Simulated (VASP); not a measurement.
# NaNiO2 (R-3m) in VASP: settings compared

The runs below take NaNiO2 through single point, with LDA, PBEsol+D3(BJ), PBEsol.

Program: VASP 6.6.1. These are calculated values, not measurements. Logs are shortened: lines on timing, memory, paths and dates and some standing lists are left out, and cuts for length are marked.

## (1) The cell of the first run

Symmetry: R-3m, No. 166, trigonal system. Conventional cell: a = 2.911 Å, b = 2.911 Å, c = 15.175 Å, α = 90.00°, β = 90.00°, γ = 120.00°. Within 3.1 Å of Na (site symmetry -3m) lie 6 O at 2.29 Å and 6 Na at 2.91 Å and 6 Ni at 3.04 Å. Within 2.6 Å of Ni (site symmetry -3m) lie 6 O at 1.94 Å. O (site symmetry 3m) has 3 Ni at 1.94 Å and 3 Na at 2.29 Å and 3 O at 2.56 Å within 2.6 Å.

## (2) Single point, LDA, collinear spin, ferromagnetic start

Input file INCAR:

```
PREC = Accurate ; ENCUT = 520
EDIFF = 1E-6 ; ISMEAR = -1
SIGMA = 0.1 ; LREAL = F
LASPH = T ; NELM = 150
ALGO = Normal ; ISIF = 2
LWAVE = F ; LCHARG = F
ISPIN = 2 ; MAGMOM = 0 2 0 0
LORBIT = 11 ; LMAXMIX = 4
NBANDS = 26
```

Input file KPOINTS:

```
regular mesh
0
Gamma
  10 10 10
```

Input file POSCAR:

```
NaNiO2
1.0
    1.4556949830      0.8404458903      5.0582769857
   -1.4556949830      0.8404458903      5.0582769857
    0.0000000000     -1.6808917806      5.0582769857
Na Ni O
1 1 2
Direct
    0.5000000000      0.5000000000      0.5000000000
    0.0000000000      0.0000000000      0.0000000000
    0.2696348104      0.2696348104      0.2696348104
    0.7303651896      0.7303651896      0.7303651896
```

Potentials or basis: VASP PAW LDA potentials, release 64 (Na_pv, Ni, O).

Command:

```console
$ cat potpaw_LDA.64/Na_pv/POTCAR potpaw_LDA.64/Ni/POTCAR potpaw_LDA.64/O/POTCAR > POTCAR
$ mpirun -np 1 vasp_std > vasp.out
```

OUTCAR:

```text
PREC = Accurate
   ENCUT = 520
   EDIFF = 1E-6
   ISMEAR = -1
   LREAL = F
   LASPH = T
   NELM = 150
   ISIF = 2
   ISPIN = 2
   LORBIT = 11

 ion  position               nearest neighbor table
   1  0.500  0.500  0.500-   3 2.29   3 2.29   4 2.29   4 2.29   3 2.29   4 2.29
   2  0.000  0.000  0.000-   4 1.94   4 1.94   3 1.94   3 1.94   4 1.94   3 1.94
   3  0.270  0.270  0.270-   2 1.94   2 1.94   2 1.94   1 2.29   1 2.29   1 2.29
   4  0.730  0.730  0.730-   2 1.94   2 1.94   2 1.94   1 2.29   1 2.29   1 2.29

  LATTYP: Found a trigonal (rhomboedric) cell.
 ALAT       =     5.3302498292
 COS(alpha) =     0.8508320105

  Lattice vectors:

 A1 = (   1.4556949830,   0.8404458903,   5.0582769857)
 A2 = (  -1.4556949830,   0.8404458903,   5.0582769857)
 A3 = (   0.0000000000,  -1.6808917806,   5.0582769857)

Analysis of symmetry for initial positions (statically):
=====================================================================
 Subroutine PRICEL returns:
 Original cell was already a primitive cell.

 Routine SETGRP: Setting up the symmetry group for a
 trigonal (rhombohedral) supercell.

 Subroutine GETGRP returns: Found 12 space group operations
 (whereof 12 operations were pure point group operations)
 out of a pool of 12 trial point group operations.

The static configuration has the point symmetry D_3d.

Analysis of symmetry for dynamics (positions and initial velocities):
=====================================================================
 Subroutine PRICEL returns:
 Original cell was already a primitive cell.

 Routine SETGRP: Setting up the symmetry group for a
 trigonal (rhombohedral) supercell.

 Subroutine GETGRP returns: Found 12 space group operations
 (whereof 12 operations were pure point group operations)
 out of a pool of 12 trial point group operations.

The dynamic configuration has the point symmetry D_3d.

Analysis of structural, dynamic, and magnetic symmetry:
=====================================================================
 Subroutine PRICEL returns:
 Original cell was already a primitive cell.

 Routine SETGRP: Setting up the symmetry group for a
 trigonal (rhombohedral) supercell.

 Subroutine GETGRP returns: Found 12 space group operations
 (whereof 12 operations were pure point group operations)
 out of a pool of 12 trial point group operations.

The overall configuration has the point symmetry D_3d.

 Subroutine INISYM returns: Found 12 space group operations
 (whereof 12 operations are pure point group operations),
 and found     1 'primitive' translations

----------------------------------------------------------------------------------------

                                     Primitive cell

  volume of cell :      37.1308

  direct lattice vectors                    reciprocal lattice vectors
     1.455694983  0.840445890  5.058276986     0.343478549  0.198307433  0.065898592
    -1.455694983  0.840445890  5.058276986    -0.343478549  0.198307433  0.065898592
     0.000000000 -1.680891781  5.058276986     0.000000000 -0.396614865  0.065898592

  length of vectors
     5.330249829  5.330249829  5.330249829     0.402052205  0.402052205  0.402052205

  position of ions in fractional coordinates (direct lattice)
     0.500000000  0.500000000  0.500000000
     0.000000000  0.000000000  0.000000000
     0.269634810  0.269634810  0.269634810
     0.730365190  0.730365190  0.730365190

  ion indices of the primitive-cell ions
   primitive index   ion index
                 1           1
                 2           2
                 3           3
                 4           4

----------------------------------------------------------------------------------------

 KPOINTS: regular mesh

Automatic generation of k-mesh.
 Grid dimensions read from file:
 generate k-points for:   10   10   10

 Generating k-lattice:

  Cartesian coordinates                     Fractional coordinates (reciprocal lattice)
     0.034347855  0.019830743  0.006589859     0.100000000  0.000000000 -0.000000000
    -0.034347855  0.019830743  0.006589859     0.000000000  0.100000000 -0.000000000
     0.000000000 -0.039661487  0.006589859    -0.000000000 -0.000000000  0.100000000

  Length of vectors
     0.040205221  0.040205221  0.040205221

  Shift w.r.t. Gamma in fractional coordinates (k-lattice)
     0.000000000  0.000000000  0.000000000

 Subroutine IBZKPT returns following result:
 ===========================================

 Found    116 irreducible k-points:

 Following reciprocal coordinates:
            Coordinates               Weight
  0.000000  0.000000  0.000000      1.000000
  0.100000 -0.000000  0.000000      6.000000
  0.200000 -0.000000  0.000000      6.000000
  0.300000  0.000000  0.000000      6.000000
  0.400000  0.000000 -0.000000      6.000000
  0.500000  0.000000 -0.000000      3.000000
[... 16 lines left out ...]
  0.300000  0.300000 -0.000000      6.000000
  0.400000  0.300000 -0.000000     12.000000
 [... further k-points ...]
   k-points           NKPTS =    116   k-points in BZ     NKDIM =    116   number of bands    NBANDS=     26
   number of dos      NEDOS =    301   number of ions     NIONS =      4
   total plane-waves  NPLWV =  64000
   dimension x,y,z NGX =    40 NGY =   40 NGZ =   40
   dimension x,y,z NGXF=    80 NGYF=   80 NGZF=   80
   ions per type =               1   1   2
   NGX,Y,Z   is equivalent  to a cutoff of  12.48, 12.48, 12.48 a.u.
   NGXF,Y,Z  is equivalent  to a cutoff of  24.95, 24.95, 24.95 a.u.
 SYSTEM =  unknown system
   PREC   = accura    normal or accurate (medium, high low for compatibility)
   ISTART =      0    job   : 0-new  1-cont  2-samecut
   ICHARG =      2    charge: 1-file 2-atom 10-const
   ISPIN  =      2    spin polarized calculation?
   LNONCOLLINEAR =      F non collinear calculations
   LSORBIT =      F    spin-orbit coupling
   LASPH  =      T    aspherical Exc in radial PAW
   ENCUT  =  520.0 eV  38.22 Ry    6.18 a.u.   9.91  9.91  9.91*2*pi/ulx,y,z
   NELM   =    150;   NELMIN=  2; NELMDL= -5     # of ELM steps
   EDIFF  = 0.1E-05   stopping-criterion for ELM
   LREAL  =      F    real-space projection
   EDIFFG = 0.1E-04   stopping-criterion for IOM
   NSW    =      0    number of steps for IOM
   IBRION =     -1    ionic relax: 0-MD 1-quasi-New 2-CG
   NFREE  =      0    steps in history (QN), initial steepest desc. (CG)
   ISIF   =      2    stress and relaxation
   ISYM   =      2    0-nonsym 1-usesym 2-fastsym
   POTIM  = 0.5000    time-step for ionic-motion
   TEBEG  =    0.0;   TEEND  =   0.0 temperature during run
   PSTRESS=    0.0 pullay stress
   NELECT =      29.0000    total number of electrons
   NUPDOWN=      -1.0000    fix difference up-down
   EMIN   =  10.00;   EMAX   =-10.00  energy-range for DOS
   EFERMI =   0.00;   METHOD = LEGACY
   ISMEAR =    -1;   SIGMA  =   0.10  broadening in eV -4-tet -1-fermi 0-gaus
   EFERMI_NEDOS =   21; number of points for ismear=-14 and -15
   IALGO  =     38    algorithm
   IMIX   =      4    mixing-type and parameters
     AMIX     =   0.40;   BMIX     =  1.00
     AMIX_MAG =   1.60;   BMIX_MAG =  1.00
  volume/ion in A,a.u.               =       9.28        62.64
  Fermi-wavevector in a.u.,A,eV,Ry     =   1.507635  2.849017 30.925536  2.272963
  Thomas-Fermi vector in A             =   2.618195
   LORBIT       =     11    0 simple, 1 ext, 2 COOP (PROOUT), +10 PAW based schemes
   GGA     = CA    functional components
   LHFCALC =     F    Hartree Fock is set to
   AEXX    =    0.0000 exact exchange contribution
   IVDW    =     0    specifies the selected vdW correction
   LEPSILON=     F    determine dielectric tensor
   LRPA    =     F    only Hartree local field effects (RPA)
 spin polarized calculation
  energy-cutoff  :      520.00
  volume of cell :       37.13
 maximum number of plane-waves:      1021
   NGX = 19   NGY = 19   NGZ = 19

 number of electron      28.9999997 magnetization       0.9649218

 Free energy of the ion-electron system (eV)
  ---------------------------------------------------
  ext. energy  EPLUGINS =         0.00000000
  ---------------------------------------------------
  free energy    TOTEN  =       -24.24933423 eV

  energy without entropy =      -24.17225904  energy(sigma->0) =      -24.21079664

 E-fermi :   5.6070     XC(G=0): -12.2347

 val. band max:        5.6037321427   @ k =  -0.1000   0.4000   0.1000
 cond. band min:       5.6079025038   @ k =  -0.4000   0.3000   0.1000
 fundamental gap:      0.0041703611
 Fermi energy:         5.6070461132

 spin component 1

 k-point     1 :       0.0000    0.0000    0.0000
  band No.  band energies     occupation
      1     -17.4871      1.00000
      2     -17.2355      1.00000
      3     -17.2355      1.00000
      4     -14.3981      1.00000
      5     -12.2830      1.00000
      6      -1.4754      1.00000
[... 18 lines left out ...]
     25      24.5879      0.00000
     26      27.7991      0.00000
[... 644 lines left out ...]
      4     -13.1308      1.00000
      5     -12.4771      1.00000
      6      -1.3093      1.00000
[... 18 lines left out ...]
     25      24.7246      0.00000
     26      25.0902      0.00000

 [... further k-points ...]

 spin component 2

 k-point     1 :       0.0000    0.0000    0.0000
  band No.  band energies     occupation
      1     -17.4717      1.00000
      2     -17.2268      1.00000
      3     -17.2268      1.00000
      4     -14.2051      1.00000
      5     -12.0839      1.00000
      6      -1.2700      1.00000
[... 18 lines left out ...]
     25      24.7282      0.00000
     26      27.7136      0.00000
[... 644 lines left out ...]
      4     -12.9262      1.00000
      5     -12.2586      1.00000
      6      -1.1178      1.00000
[... 18 lines left out ...]
     25      24.8375      0.00000
     26      25.2173      0.00000

 [... further k-points ...]
[... 5 lines left out ...]
  --------------------------------------------------------------------------------------
  -------------------------------------------------------------------------------------
  Total        0.1020262      0.1020262      0.0876506      0.0000000      0.0000000      0.0000000
  in kB        4.4023876      4.4023876      3.7820870      0.0000000      0.0000000      0.0000000
  external PRESSURE =       4.1956207 kB  Pullay stress =       0.0000000 kB

 VOLUME and BASIS-vectors are now :
 -----------------------------------------------------------------------------
  energy-cutoff  :      520.00
  volume of cell :       37.13
      direct lattice vectors                 reciprocal lattice vectors
     1.455694983  0.840445890  5.058276986     0.343478549  0.198307433  0.065898592
    -1.455694983  0.840445890  5.058276986    -0.343478549  0.198307433  0.065898592
     0.000000000 -1.680891781  5.058276986     0.000000000 -0.396614865  0.065898592

 POSITION                                       TOTAL-FORCE (eV/Angst)
 -----------------------------------------------------------------------------------
      0.00000      0.00000      7.58742         0.000000      0.000000      0.000000
      0.00000      0.00000      0.00000         0.000000     -0.000000      0.000000
      0.00000      0.00000      4.09166         0.000000      0.000000     -0.025969
      0.00000      0.00000     11.08317         0.000000     -0.000000      0.025969
 -----------------------------------------------------------------------------------
    total drift:                               -0.000000     -0.000000     -0.000000

  FREE ENERGIE OF THE ION-ELECTRON SYSTEM (eV)
  ---------------------------------------------------
  free  energy   TOTEN  =       -24.2493342329 eV

  energy  without entropy=      -24.1722590438  energy(sigma->0) =      -24.21079664

 total charge

# of ion       s       p       d       tot
------------------------------------------
    1        0.080   6.018   0.000   6.098
    2        0.451   0.664   8.261   9.376
    3        1.556   3.407   0.000   4.963
    4        1.556   3.407   0.000   4.963
--------------------------------------------------
tot          3.643  13.497   8.261  25.400

 magnetization (x)

# of ion       s       p       d       tot
------------------------------------------
    1        0.005   0.005   0.000   0.010
    2       -0.003  -0.000   0.659   0.656
    3        0.013   0.104   0.000   0.117
    4        0.013   0.104   0.000   0.117
--------------------------------------------------
tot          0.029   0.212   0.659   0.899
```

Wall time 4.1 min (1 thread of Intel Xeon 6975P-C (Granite Rapids), shared host); peak memory 0.32 GiB.

Results:

```
Free energy                                           : -24.2493 eV
Pressure                                              : 0.4 GPa
Largest force                                         : 0.026 eV/Å
Band gap on the k mesh                                : zero (filled and empty bands overlap)
Net moment                                            : 0.96 μB per cell
Site moments                                          : Na +0.01; Ni +0.66; O +0.12 μB
Valence electrons inside the program's atomic spheres : Na 6.10; Ni 9.38; O 4.96
```

Forces in eV/Å, atoms in the order of the input:
```
Na   0.000  0.000  0.000
Ni   0.000  0.000  0.000
O    0.000  0.000 -0.026
O    0.000  0.000  0.026
```

Levels at points of the mesh, in eV from the Fermi level:
Spin up:
```
           k point  band 12  band 13  band 14  band 15  band 16  band 17  band 18  band 19
(0.00, 0.00, 0.00)    -2.50    -2.50    -1.60     0.57     0.57     3.53     7.40     9.67
(0.50, 0.00, 0.00)    -2.50    -2.27    -1.87    -0.12     0.46     8.34     8.54     9.93
(0.50, 0.50, 0.00)    -2.59    -2.27    -1.91     0.05     0.47     6.95     8.84     9.81
(0.50, 0.50, 0.50)    -2.58    -2.58    -1.44     0.62     0.62     5.42     6.37     8.90
```
Spin down:
| k point | band 10 | band 11 | band 12 | band 13 | band 14 | band 15 | band 16 | band 17 | band 18 | band 19 |
| --- | --- | --- | --- | --- | --- | --- | --- | --- | --- | --- |
| (0.00, 0.00, 0.00) | -2.31 | -2.30 | -2.18 | -2.18 | -1.14 | 1.22 | 1.22 | 3.64 | 7.48 | 9.88 |
| (0.50, 0.00, 0.00) | -3.85 | -3.58 | -1.94 | -1.73 | -1.41 | 0.62 | 1.11 | 8.46 | 8.64 | 10.03 |
| (0.50, 0.50, 0.00) | -3.85 | -3.21 | -2.05 | -1.73 | -1.44 | 0.78 | 1.12 | 7.03 | 8.94 | 9.96 |
| (0.50, 0.50, 0.50) | -2.38 | -2.38 | -2.18 | -2.18 | -1.00 | 1.27 | 1.27 | 5.54 | 6.55 | 8.98 |

Caveat: a cell with one magnetic atom can't hold antiferromagnetic order, which such compounds often take; semilocal functionals often make such compounds metallic where correlation or magnetic order opens a gap, which also shifts bond lengths. With open d or f shells a metallic result of LDA can be an artefact of self-interaction; +U or a hybrid may open a gap.

## (3) Single point, PBEsol+D3(BJ), collinear spin, ferromagnetic start

This run uses another cell than the first one, of 9.45 Å³/atom.

Changes to INCAR since step 2:

```diff
@@ -8,2 +8,3 @@
 LORBIT = 11 ; LMAXMIX = 4
+GGA = PS ; IVDW = 12
 NBANDS = 26
```

Input file KPOINTS:

```
Automatic mesh
0
Gamma
  10 10 10
```

Input file POSCAR:

```
NaNiO2
1.0
    1.4631741112      0.8447639670      5.0972390956
   -1.4631741112      0.8447639670      5.0972390956
    0.0000000000     -1.6895279340      5.0972390956
Na Ni O
1 1 2
Direct
    0.5000000000      0.5000000000      0.5000000000
    0.0000000000      0.0000000000      0.0000000000
    0.2692888329      0.2692888329      0.2692888329
    0.7307111671      0.7307111671      0.7307111671
```

Potentials or basis: VASP PAW PBE potentials, release 64 (Na_pv, Ni, O).

Command:

```console
$ cat potpaw_PBE.64/Na_pv/POTCAR potpaw_PBE.64/Ni/POTCAR potpaw_PBE.64/O/POTCAR > POTCAR
$ mpirun -np 1 vasp_std > vasp.out
```

Run time: 5 min. Hardware: 1 thread of Intel Xeon 6975P-C (Granite Rapids), shared host; peak memory 0.41 GiB.

Results (log left out):

* Free energy: -23.4239 eV
* Pressure: 0.3 GPa
* Largest force: 0.015 eV/Å
* Band gap on the k mesh: zero (filled and empty bands overlap)
* Net moment: 1.00 μB per cell
* Site moments: Na +0.01; Ni +0.71; O +0.10 μB
* Valence electrons inside the program's atomic spheres: Na 6.09; Ni 9.31; O 4.97
* Dispersion energy per atom: -0.213 eV

Forces in eV/Å, atoms in the order of the input:
```
Na   0.000  0.000  0.000
Ni   0.000  0.000  0.000
O    0.000  0.000 -0.015
O    0.000  0.000  0.015
```

Levels at points of the mesh, in eV from the Fermi level:
Spin up:
```
           k point  band 13  band 14  band 15  band 16  band 17  band 18
(0.00, 0.00, 0.00)    -2.33    -1.56     0.56     0.56     3.56     7.43
(0.50, 0.00, 0.00)    -2.19    -1.79    -0.13     0.46     8.48     8.73
(0.50, 0.50, 0.00)    -2.19    -1.82     0.03     0.47     7.08     9.05
(0.50, 0.50, 0.50)    -2.40    -1.41     0.61     0.61     5.51     6.26
```
Spin down:
| k point | band 10 | band 11 | band 12 | band 13 | band 14 | band 15 | band 16 | band 17 | band 18 | band 19 |
| --- | --- | --- | --- | --- | --- | --- | --- | --- | --- | --- |
| (0.00, 0.00, 0.00) | -2.16 | -2.14 | -2.05 | -2.05 | -1.08 | 1.38 | 1.38 | 3.68 | 7.52 | 9.95 |
| (0.50, 0.00, 0.00) | -3.66 | -3.41 | -1.81 | -1.62 | -1.32 | 0.81 | 1.27 | 8.63 | 8.85 | 10.11 |
| (0.50, 0.50, 0.00) | -3.65 | -3.06 | -1.92 | -1.62 | -1.35 | 0.97 | 1.28 | 7.18 | 9.17 | 10.00 |
| (0.50, 0.50, 0.50) | -2.23 | -2.23 | -2.05 | -2.05 | -0.95 | 1.43 | 1.43 | 5.66 | 6.46 | 9.14 |

Caveat: the PAW data sets were made with another functional, which shifts forces and pressure a little; a cell with one magnetic atom can't hold antiferromagnetic order, which such compounds often take; semilocal functionals often make such compounds metallic where correlation or magnetic order opens a gap, which also shifts bond lengths.

[end of part 1 of 2]
